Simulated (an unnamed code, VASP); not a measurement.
# CaF2 (fluorite): VASP beside the unnamed code

One calculation is typed for both programs; each brings its own data sets and cutoff. How far apart do they land?

Program: the unnamed code. Level of theory: plane waves, with VASP 6.6.1 beside it; relaxation of cell and atoms at r2SCAN and relaxation of cell and atoms at PBE with D3(BJ). Results are calculated unless marked as measured.

## 1. The structure

Symmetry: Fm-3m, No. 225, cubic system. Conventional cell: a = 5.463 Å, b = 5.463 Å, c = 5.463 Å, α = 90.00°, β = 90.00°, γ = 90.00°. Ca has 8 F at 2.37 Å nearest. F has 4 Ca at 2.37 Å nearest. Farther neighbours and most contacts between anions are not listed.

## 2. The unnamed code: relaxation of cell and atoms, r2SCAN

The unnamed code runs on its default PAW (the set named soft_2) files.

The relaxed volume is the usual yardstick between codes: its relative difference is about their pressure difference at one cell divided by the bulk modulus.

File input.yaml:

```yaml
crystal:
  lattice:
    - [0.0, 2.7316045, 2.7316045]
    - [2.7316045, 0.0, 2.7316045]
    - [2.7316045, 2.7316045, 0.0]
  atoms:
    - { symbol: Ca, position: [0.0, 0.0, 0.0] }
    - { symbol: F, position: [0.25, 0.25, 0.25] }
    - { symbol: F, position: [0.75, 0.75, 0.75] }
hamiltonian:
  xc: r2scan
  pseudopotentials: { kind: paw }
kpoints:
  mp_grid: { grid: [6, 6, 6] }
scf:
  occupations: { method: fermi_dirac, width: 0.05 }
relax:
  f_tol: 0.01
  max_steps: 60
  cell: { stress_tol: 0.05 }
output:
  forces: true
  stress: true
  write_density: true
  write_potential: true
  elf: true
  volumetric_format: npy
```

Run with:

```
> dft run input.yaml --threads 4 --pin off --max-ram 9216MiB --backend cpu --events-out ev --progress --plain --runs-dir out
```

Numbers of over 12 decimals in the logs are rounded to 6 here.

Log:

```text
Engine: dft, aarch64-unknown-linux-gnu
Pseudopotentials: kind: paw
Pseudopotential: Ca, paw, valence charge 10, recommended cutoff 500 eV (meta_gga), Ca.paw
Pseudopotential: F, paw, valence charge 7, recommended cutoff 500 eV (meta_gga), F.paw
Functional definition: r2SCAN
  parameter k0 = 0.174
  parameter k1 = 0.065
  parameter a1 = 4.9479
  exchange = r2scan_x(k0 = k0, k1 = k1, a1 = a1)
  correlation = r2scan_c
Crystal: 3 atoms, lattice volume = 40.765 Å³
Basis set: ecut = 500 eV, 1037 PW (Γ), exchange–correlation on 120×120×120 points (64 copies of the dense FFT grid, shifted against one another)
Bands: 16, of which v1, the nominal top of the filled ones, is band 12 counted from 1 (11 counted from 0)
Symmetry: 48 space group operations
Space group: Fm-3m (ITA 225), of the structure as read, at distance tolerance 3.4e-5 Å
k-points: 16 of 216
Non-local potential: Ca, projectors of the file, l = 0: 3, l = 1: 2, l = 2: 2
Non-local potential: F, projectors of the file, l = 0: 2, l = 1: 2, l = 2: 1
PAW form: soft (Blöchl's): semilocal exchange-correlation on the pseudo side does not see the compensation charge
PAW frozen core: Ca, regenerated for the run's functional (the file was generated under x = pbe(κ = 0.804, μ = 0.219515), c = pbe(β = 0.066725))
PAW frozen core: F, regenerated for the run's functional (the file was generated under x = pbe(κ = 0.804, μ = 0.219515), c = pbe(β = 0.066725))
PAW one-centre angular grid: Ca, 302 points (default); XC on 160 Gauss nodes
PAW one-centre angular grid: F, 302 points (default); XC on 160 Gauss nodes
Initial density: superposition of atomic densities (neutral atoms: chi_scale 0, normalization atom), corrected by the library's trained network
Initial wavefunctions: pseudopotential atomic-orbital guess
Functional: x = r2scan, c = r2scan; τ floored in thin density (d = 2e-4 eV/Å³)
SCF iter   1: F=—  HF=-3448.048215 eV  |F-HF|=—  |Δ(HF+E_count)|=         —  Δρ=1.01e-2  dr2=4.00e-2  dr2_τ=6.92e-2  ethr=1.77e-3  ⟨swp⟩=6.5  Hψ=1559  notcnv=0
preconditioner: auto → none  [insulator: Δε(μ)=8.237 eV  Ē_g=19.775 eV  σ=0.050 eV  W_gap=1.00  n_scr=14 (ndim 8)  ℏωp=27.3 eV  f_vac=0.116  D(μ)=0.00/eV (n_scr^D=0)  ε∞_Penn≈2.9]
SCF iter   2: F=—  HF=-3448.118994 eV  |F-HF|=—  |Δ(HF+E_count)|=   7.08e-2  Δρ=6.27e-3  dr2=5.18e-3  dr2_τ=1.51e-3  ethr=1.66e-4  ⟨swp⟩=2.7  Hψ=646  notcnv=0
SCF iter   3: F=—  HF=-3448.117773 eV  |F-HF|=—  |Δ(HF+E_count)|=   1.22e-3  Δρ=1.79e-3  dr2=5.04e-4  dr2_τ=1.07e-4  ethr=2.16e-5  ⟨swp⟩=2.0  Hψ=462  notcnv=0
SCF iter   4: F=—  HF=-3448.117722 eV  |F-HF|=—  |Δ(HF+E_count)|=   5.15e-5  Δρ=3.99e-4  dr2=1.73e-5  dr2_τ=7.16e-6  ethr=2.10e-6  ⟨swp⟩=2.0  Hψ=373  notcnv=0
SCF iter   5: F=—  HF=-3448.117724 eV  |F-HF|=—  |Δ(HF+E_count)|=   2.37e-6  Δρ=3.59e-5  dr2=1.45e-7  dr2_τ=4.73e-8  ethr=7.20e-8  ⟨swp⟩=2.0  Hψ=431  notcnv=0
SCF iter   6: F=-3448.117724 eV  HF=-3448.117724 eV  |F-HF|=2.88e-10  |Δ(HF+E_count)|=   1.37e-7  Δρ=2.08e-6  dr2=5.38e-10  dr2_τ=1.34e-10  ethr=4.17e-10  ⟨swp⟩=6.9  Hψ=1351  notcnv=0
SCF 1 converged in 6 iterations: F = -3448.117724 eV  dr2 = 5.38e-10
  greatest PAW one-centre occupation: 0.995 electrons in one spin orbital (limit 2), on the Ca atom at site 0 (counted from 0), in its partial waves of l = 0
relax step   1: F+E_penalty+E_count = -3448.11772405 eV  Δ(F+E_penalty+E_count) = +0.000e0 eV  max|allowed force component| = 3.855e-18 eV/Å  Δτ_max = 0.0000 Å  P = -1.149 GPa  Ω = 40.765 Å³  (6 SCF iters, dr2 threshold 1.00e-7 eV, accepted)
[...]
relax step   2: F+E_penalty+E_count = -3448.11996606 eV  Δ(F+E_penalty+E_count) = -2.242e-3 eV  max|allowed force component| = 1.619e-17 eV/Å  Δτ_max = 0.0000 Å  P = -0.171 GPa  Ω = 40.302 Å³  energy of the carried Pulay correction = +3.215e-4 eV  (5 SCF iters, dr2 threshold 3.00e-7 eV, accepted)
[...]
relax step   3: F+E_penalty+E_count = -3448.12006401 eV  Δ(F+E_penalty+E_count) = -9.795e-5 eV  max|allowed force component| = 2.390e-17 eV/Å  Δτ_max = 0.0000 Å  P = +0.003 GPa  Ω = 40.222 Å³  energy of the carried Pulay correction = +3.775e-4 eV  (4 SCF iters, dr2 threshold 7.31e-8 eV, accepted)
[...]
relax step   4: F+E_penalty+E_count = -3448.11970074 eV  Δ(F+E_penalty+E_count) = +3.633e-4 eV  max|allowed force component| = 2.005e-17 eV/Å  Δτ_max = 0.0000 Å  P = +0.015 GPa  Ω = 40.222 Å³  stress off target by 1.45e-2 GPa  SCF on the basis re-selected at this cell (its energy is not comparable with the rows above)  (5 SCF iters)
basis re-selected at this cell: Δ(F+E_penalty+E_count) = +3.633e-4 eV, ΔP = +0.011 GPa vs the last step (what re-selecting the basis moved, of the pressure what is left beyond the Pulay correction that the steps carried, after the strain that the cell walked since its last selection, with what the two solves' SCF thresholds leave and, on support functions, any second-order correction that the steps lacked; it is no m [...]
SCF converged after 5 iterations
Free energy (F): -3448.119701 eV
Harris-Foulkes:  -3448.119701 eV  (|F-HF|=2.27e-12)
Internal energy: -3448.119701 eV  (E = F + TS)
E sigma→0 (E₀):  -3448.119701 eV
Fermi energy:    6.936531 eV
--- Per-component energies (eV) ---
  E_band       = -206.271069
  E_kinetic    = 697.101390
  E_local      = -1780.096023  (includes V_loc(G=0)·N_el)
  E_nonlocal   = 208.408963
  E_hartree    = 634.555594
  E_xc         = -297.511354
  E_vxc        = -429.501790  (∫ρ·V_xc dr)
  E_paw        = -1269.963806  (= ΣΔE_a)
  E_vpaw       = -200.192434  (= ΣTr[D̂ρ^β])
  E_aug_tail   = 0.002145  (compensation charges beyond the density's cutoff)
  E_vtau       = 28.895502  (kinetic-family band-sum trace: ∫τ·v_τ [+ j·A + Jᵃ·Aᵃ] dr)
  E_ewald      = -1640.333161
  E_core_change = -0.283448  (= ΣΔE_core)
  E_smearing   = -0.000000  (= −TS)
  E_closure    = -0.000000  (closes the sum)
  Σ components = -3448.119701   (vs F -3448.119701, Δ=0.00e0)
--- Forces (eV/Å), atoms counted from 1 ---
  atom   1  Ca    -0.00000000     0.00000000    -0.00000000
  atom   2  F     -0.00000000    -0.00000000    -0.00000000
  atom   3  F      0.00000000     0.00000000    -0.00000000
  max |Σ_I F_I| component: 1.39e-17 eV/Å
--- Stress (GPa, compression-positive) ---
        0.014515      -0.000000      -0.000000
       -0.000000       0.014515      -0.000000
       -0.000000      -0.000000       0.014515
  P = ⅓ Tr σ = 0.0145 GPa (0.145 kbar)
--- Band table (eV; the first three rows and the last of 16) ---
  k-point 0: bands = [... 8 lower, 0.7332, 2.6075, 2.6075, 2.6075, 10.9012, 12.9114, 12.9114, 15.1360]
  k-point 1: bands = [... 8 lower, 0.9522, 2.3147, 2.4846, 2.4846, 11.5706, 12.9614, 12.9614, 14.8890]
  k-point 2: bands = [... 8 lower, 1.3754, 1.8272, 2.2070, 2.2070, 12.8039, 13.0602, 13.0602, 14.6044]
  k-point 15: bands = [... 8 lower, 1.4967, 2.1509, 2.5676, 2.8040, 11.8940, 13.5701, 13.5949, 14.1523]
--- Relaxed structure (3 steps of the walk, 3 accepted, 1 SCFs on fresh bases) ---
  F+E_penalty+E_count = -3448.11970074 eV   max|allowed force component| = 2.005e-17 eV/Å   (the final SCF, on the basis selected at the relaxed cell)
  cell:  # Å, volume = 40.2225 Å³
    - [0, 2.719441, 2.719441]
    - [2.719441, 0, 2.719441]
    - [2.719441, 2.719441, 0]
  atoms:
    - { symbol: Ca, position: [0, 0, 0] }
    - { symbol: F, position: [0.25, 0.25, 0.25] }
    - { symbol: F, position: [0.75, 0.75, 0.75] }
```

Wall time 4.1 s (4 threads of Arm Neoverse N1, shared host); peak memory 0.39 GiB; 13 s of CPU time.

## 3. VASP: relaxation of cell and atoms, r2SCAN

The same cell, functional, mesh and smearing now go to VASP, with its own data sets and cutoff.

Lines of VASP's logs that name or quote its potential files are left out.

File INCAR:

```
SYSTEM = CaF2
PREC = Accurate
ENCUT = 560
EDIFF = 1E-06
NELM = 100
ISMEAR = -1
SIGMA = 0.05
LREAL = .FALSE.
ALGO = Normal
METAGGA = R2SCAN
LASPH = .TRUE.
NBANDS = 18
LORBIT = 11
LWAVE = .FALSE.
LCHARG = .FALSE.
KPAR = 2
IBRION = 2
NSW = 60
ISIF = 3
EDIFFG = -0.01
```

File POSCAR:

```
CaF2
1.0
    0.0000000000      2.7316045000      2.7316045000
    2.7316045000      0.0000000000      2.7316045000
    2.7316045000      2.7316045000      0.0000000000
Ca F
1 2
Direct
    0.0000000000      0.0000000000      0.0000000000
    0.2500000000      0.2500000000      0.2500000000
    0.7500000000      0.7500000000      0.7500000000
```

File KPOINTS:

```
Automatic mesh
0
Gamma
6 6 6
0 0 0
```

Potentials, in the order of the species: Ca_sv and F (PBE family, release 64).

Run with:

```
> mpirun -np 2 vasp_std
```

Log:

```text
[banner, memory and clock lines left out]
running    2 mpi-ranks, on    1 nodes
 distrk:  each k-point on    1 cores,    2 groups
 distr:  one band on    1 cores,    1 groups

 POSCAR found type information on POSCAR CaF
 POSCAR found :  2 types and       3 ions
|                                                                             |
|               ----> ADVICE to this user running VASP <----                  |
|                                                                             |
|     You enforced a specific xc type in the INCAR file but a different       |
|     [... a line on the potential file left out ...]
|     I HOPE YOU KNOW WHAT YOU ARE DOING!                                     |
|                                                                             |

 LDA part: xc-table for (None), standard interpolation
 POSCAR, INCAR and KPOINTS ok, starting setup
 FFT: planning ... GRIDC
 FFT: planning ... GRID_SOFT
 FFT: planning ... GRID
 WAVECAR not read
 entering main loop
       N       E                     dE             d eps       ncg     rms          rms(c)
DAV:   1     0.218035436148E+03    0.21804E+03   -0.14404E+04   576   0.147E+03
DAV:   2    -0.222836215420E+02   -0.24032E+03   -0.23491E+03   704   0.382E+02
DAV:   3    -0.333553869356E+02   -0.11072E+02   -0.11040E+02   626   0.883E+01
DAV:   4    -0.337631856318E+02   -0.40780E+00   -0.40734E+00   990   0.129E+01
DAV:   5    -0.337655799407E+02   -0.23943E-02   -0.23942E-02   638   0.101E+00    0.703E+00
DAV:   6    -0.259223058237E+02    0.78433E+01   -0.27587E+00   764   0.157E+01    0.301E+00
DAV:   7    -0.259502094894E+02   -0.27904E-01   -0.10640E+00   656   0.748E+00    0.204E+00
DAV:   8    -0.259888274261E+02   -0.38618E-01   -0.57202E-01   602   0.618E+00    0.137E+00
DAV:   9    -0.259519073224E+02    0.36920E-01   -0.21083E-01   620   0.351E+00    0.100E-01
DAV:  10    -0.259522319881E+02   -0.32467E-03   -0.56239E-03   772   0.756E-01    0.132E-01
DAV:  11    -0.259521393684E+02    0.92620E-04   -0.25247E-03   598   0.387E-01    0.444E-02
DAV:  12    -0.259520996255E+02    0.39743E-04   -0.20546E-04   694   0.116E-01    0.460E-03
DAV:  13    -0.259520996428E+02   -0.17223E-07   -0.10736E-05   710   0.275E-02    0.448E-03
DAV:  14    -0.259520989799E+02    0.66290E-06   -0.13224E-06   362   0.886E-03
   1 F= -.25952099E+02 E0= -.25952099E+02  d E =-.259521E+02
 curvature:   0.00 expect dE= 0.000E+00 dE for cont linesearch  0.000E+00
 trial: gam= 0.00000 g(F)=  0.145E-48 g(S)=  0.116E-02 ort = 0.000E+00 (trialstep = 0.100E+01)
 search vector abs. value=  0.116E-02
 bond charge predicted
       N       E                     dE             d eps       ncg     rms          rms(c)
DAV:   1    -0.259648671658E+02   -0.12768E-01   -0.28377E-01   652   0.518E+00    0.833E-01
DAV:   2    -0.259538050672E+02    0.11062E-01   -0.43737E-02   612   0.166E+00    0.220E-01
DAV:   3    -0.259527492733E+02    0.10558E-02   -0.17116E-03   782   0.466E-01    0.878E-02
DAV:   4    -0.259525734278E+02    0.17585E-03   -0.94450E-04   904   0.256E-01    0.251E-02
DAV:   5    -0.259525745929E+02   -0.11651E-05   -0.12417E-05   638   0.352E-02    0.243E-02
DAV:   6    -0.259526022204E+02   -0.27628E-04   -0.16064E-05   868   0.411E-02    0.735E-03
DAV:   7    -0.259526121599E+02   -0.99395E-05   -0.66173E-06   914   0.133E-02    0.435E-03
DAV:   8    -0.259526139400E+02   -0.17801E-05   -0.13403E-07   320   0.304E-03    0.269E-03
DAV:   9    -0.259526140919E+02   -0.15190E-06   -0.20123E-07   294   0.382E-03
   2 F= -.25952614E+02 E0= -.25952614E+02  d E =-.515112E-03
 trial-energy change:   -0.000515  1 .order   -0.000521   -0.001158    0.000117
 step:   0.9062(harm=  0.9085)  dis= 0.00000  next Energy=   -25.952620 (dE=-0.521E-03)
 reached required accuracy - stopping structural energy minimisation
```

Parts of OUTCAR (step 3):

```text
ion  position               nearest neighbor table
   1  0.000  0.000  0.000-   2 2.37   3 2.37   3 2.37   3 2.37   3 2.37   2 2.37   2 2.37   2 2.37

  LATTYP: Found a face centered cubic cell.
 ALAT       =     5.4632090000

 Subroutine GETGRP returns: Found 48 space group operations
 (whereof 48 operations were pure point group operations)

The static configuration has the point symmetry O_h .

 Found     16 irreducible k-points:

   k-points           NKPTS =     16   k-points in BZ     NKDIM =     16   number of bands    NBANDS=     18

   dimension x,y,z NGX =    30 NGY =   30 NGZ =   30
   dimension x,y,z NGXF=    60 NGYF=   60 NGZF=   60

   ENCUT  =  560.0 eV  41.16 Ry    6.42 a.u.   7.45  7.45  7.45*2*pi/ulx,y,z

   NELECT =      24.0000    total number of electrons

 k-points in reciprocal lattice and weights: Automatic mesh
   0.00000000  0.00000000  0.00000000       0.005
   0.16666667  0.00000000  0.00000000       0.037
   0.33333333  0.00000000  0.00000000       0.037
   0.50000000  0.00000000  0.00000000       0.019
   0.16666667  0.16666667  0.00000000       0.028
   0.33333333  0.16666667  0.00000000       0.111
   0.50000000  0.16666667  0.00000000       0.111
  -0.33333333  0.16666667  0.00000000       0.111
  -0.16666667  0.16666667  0.00000000       0.056
[...]
-0.33333333  0.33333333  0.16666667       0.111
  -0.33333333  0.50000000  0.16666667       0.056

 average (electrostatic) potential at core
       1 -49.6967       2 -81.2473       3 -81.2473

 E-fermi :  -0.3862

 k-point     1 :       0.0000    0.0000    0.0000
  band No.  band energies     occupation
    ...
      8      -3.6255      2.00000
      9      -3.6255      2.00000
     10      -1.7645      2.00000
     11      -1.7645      2.00000
     12      -1.7645      2.00000
     13       6.4814      0.00000
     14       8.5256      0.00000
     15       8.5256      0.00000
     16      10.7063      0.00000
     17      10.7064      0.00000
    ...

 k-point     2 :       0.1667    0.0000    0.0000
  band No.  band energies     occupation
    ...
      8      -3.5028      2.00000
      9      -3.4080      2.00000
     10      -2.0562      2.00000
     11      -1.8864      2.00000
     12      -1.8864      2.00000
     13       7.1491      0.00000
     14       8.5751      0.00000
     15       8.5751      0.00000
     16      10.4612      0.00000
     17      10.6354      0.00000
    ...

 k-point     3 :       0.3333    0.0000    0.0000
  band No.  band energies     occupation
    ...
      8      -3.2157      2.00000
      9      -2.9880      2.00000
     10      -2.5411      2.00000
     11      -2.1618      2.00000
     12      -2.1618      2.00000
     13       8.3821      0.00000
     14       8.6732      0.00000
     15       8.6732      0.00000
     16      10.1790      0.00000
     17      10.4946      0.00000
    ...

  Total        0.0156006      0.0156006      0.0156006     -0.0000000      0.0000000      0.0000000
  in kB        0.6177586      0.6177586      0.6177586     -0.0000000      0.0000000      0.0000000
  external PRESSURE =       0.6177586 kB  Pullay stress =       0.0000000 kB

  energy-cutoff  :      560.00
  volume of cell :       40.46
      direct lattice vectors                 reciprocal lattice vectors
     0.000000000  2.724797962  2.724797962    -0.183499844  0.183499844  0.183499844
     2.724797962 -0.000000000  2.724797962     0.183499844 -0.183499844  0.183499844
     2.724797962  2.724797962  0.000000000     0.183499844  0.183499844 -0.183499844

 POSITION                                       TOTAL-FORCE (eV/Angst)
 -----------------------------------------------------------------------------------
      2.72480      2.72480      5.44960        -0.000000      0.000000     -0.000000
      1.36240      1.36240      1.36240        -0.000000      0.000000     -0.000000
      4.08720      4.08720      4.08720         0.000000     -0.000000      0.000000
 -----------------------------------------------------------------------------------
    total drift:                                0.000000     -0.000000      0.000000

  FREE ENERGIE OF THE ION-ELECTRON SYSTEM (eV)
  ---------------------------------------------------
  free  energy   TOTEN  =       -25.9526140919 eV

  energy  without entropy=      -25.9526140919  energy(sigma->0) =      -25.95261409

 reached required accuracy - stopping structural energy minimisation

 total charge
# of ion       s       p       d       tot
------------------------------------------
    1        2.018   5.872   0.198   8.088
    2        1.734   4.419   0.000   6.153
    3        1.734   4.419   0.000   6.153
--------------------------------------------------
tot          5.486  14.710   0.198  20.394

[... 3 further parts left out ...]
```

The gap is read on the k-mesh alone, so it is an upper bound where the band edges lie off the mesh. The PAW data sets were made with PBE, which is usual practice but a small mismatch for other functionals. The run keeps the 48 symmetry operations of its start, so it cannot find a distortion of lower symmetry.

## 4. Side by side

Known differences besides the PAW data sets themselves: VASP keeps PBE cores, the unnamed code makes them for the functional; both relaxations stop at a tolerance, which leaves soft axes loose, and VASP keeps its plane-wave basis; the cutoff is 500 eV in the unnamed code and 560 eV in VASP; the unnamed code adds a Pulay correction to the stress that steers its cell, VASP none. Total energies have different zeros and are not compared.

Compared:

```csv
quantity,unnamed code,VASP,difference
volume (Å³),40.22,40.46,-0.59 %
"edge a after relaxation, in the typed setting (Å)",3.846,3.853,-0.19 %
```

The walks stopped with 0.01 GPa left in the unnamed code and 0.06 GPa in VASP; each walk ends within a tolerance, so the volume difference is uncertain by about these residues over the bulk modulus, most in soft cells.

(Continued in part 2 of 2.)

[Lines on the potential files, build, host, timing and source positions are cut from VASP's logs without a mark.]

[Logs are printed without paths, hosts, clocks, repeated set-up lines and the standing remarks that a program may print on its own settings, such as how far it seeks lower states.]

[Hosts, paths, dates, database ids (printed as entryN), source tags and the programs' standing remarks are cut or masked in the printed files.]
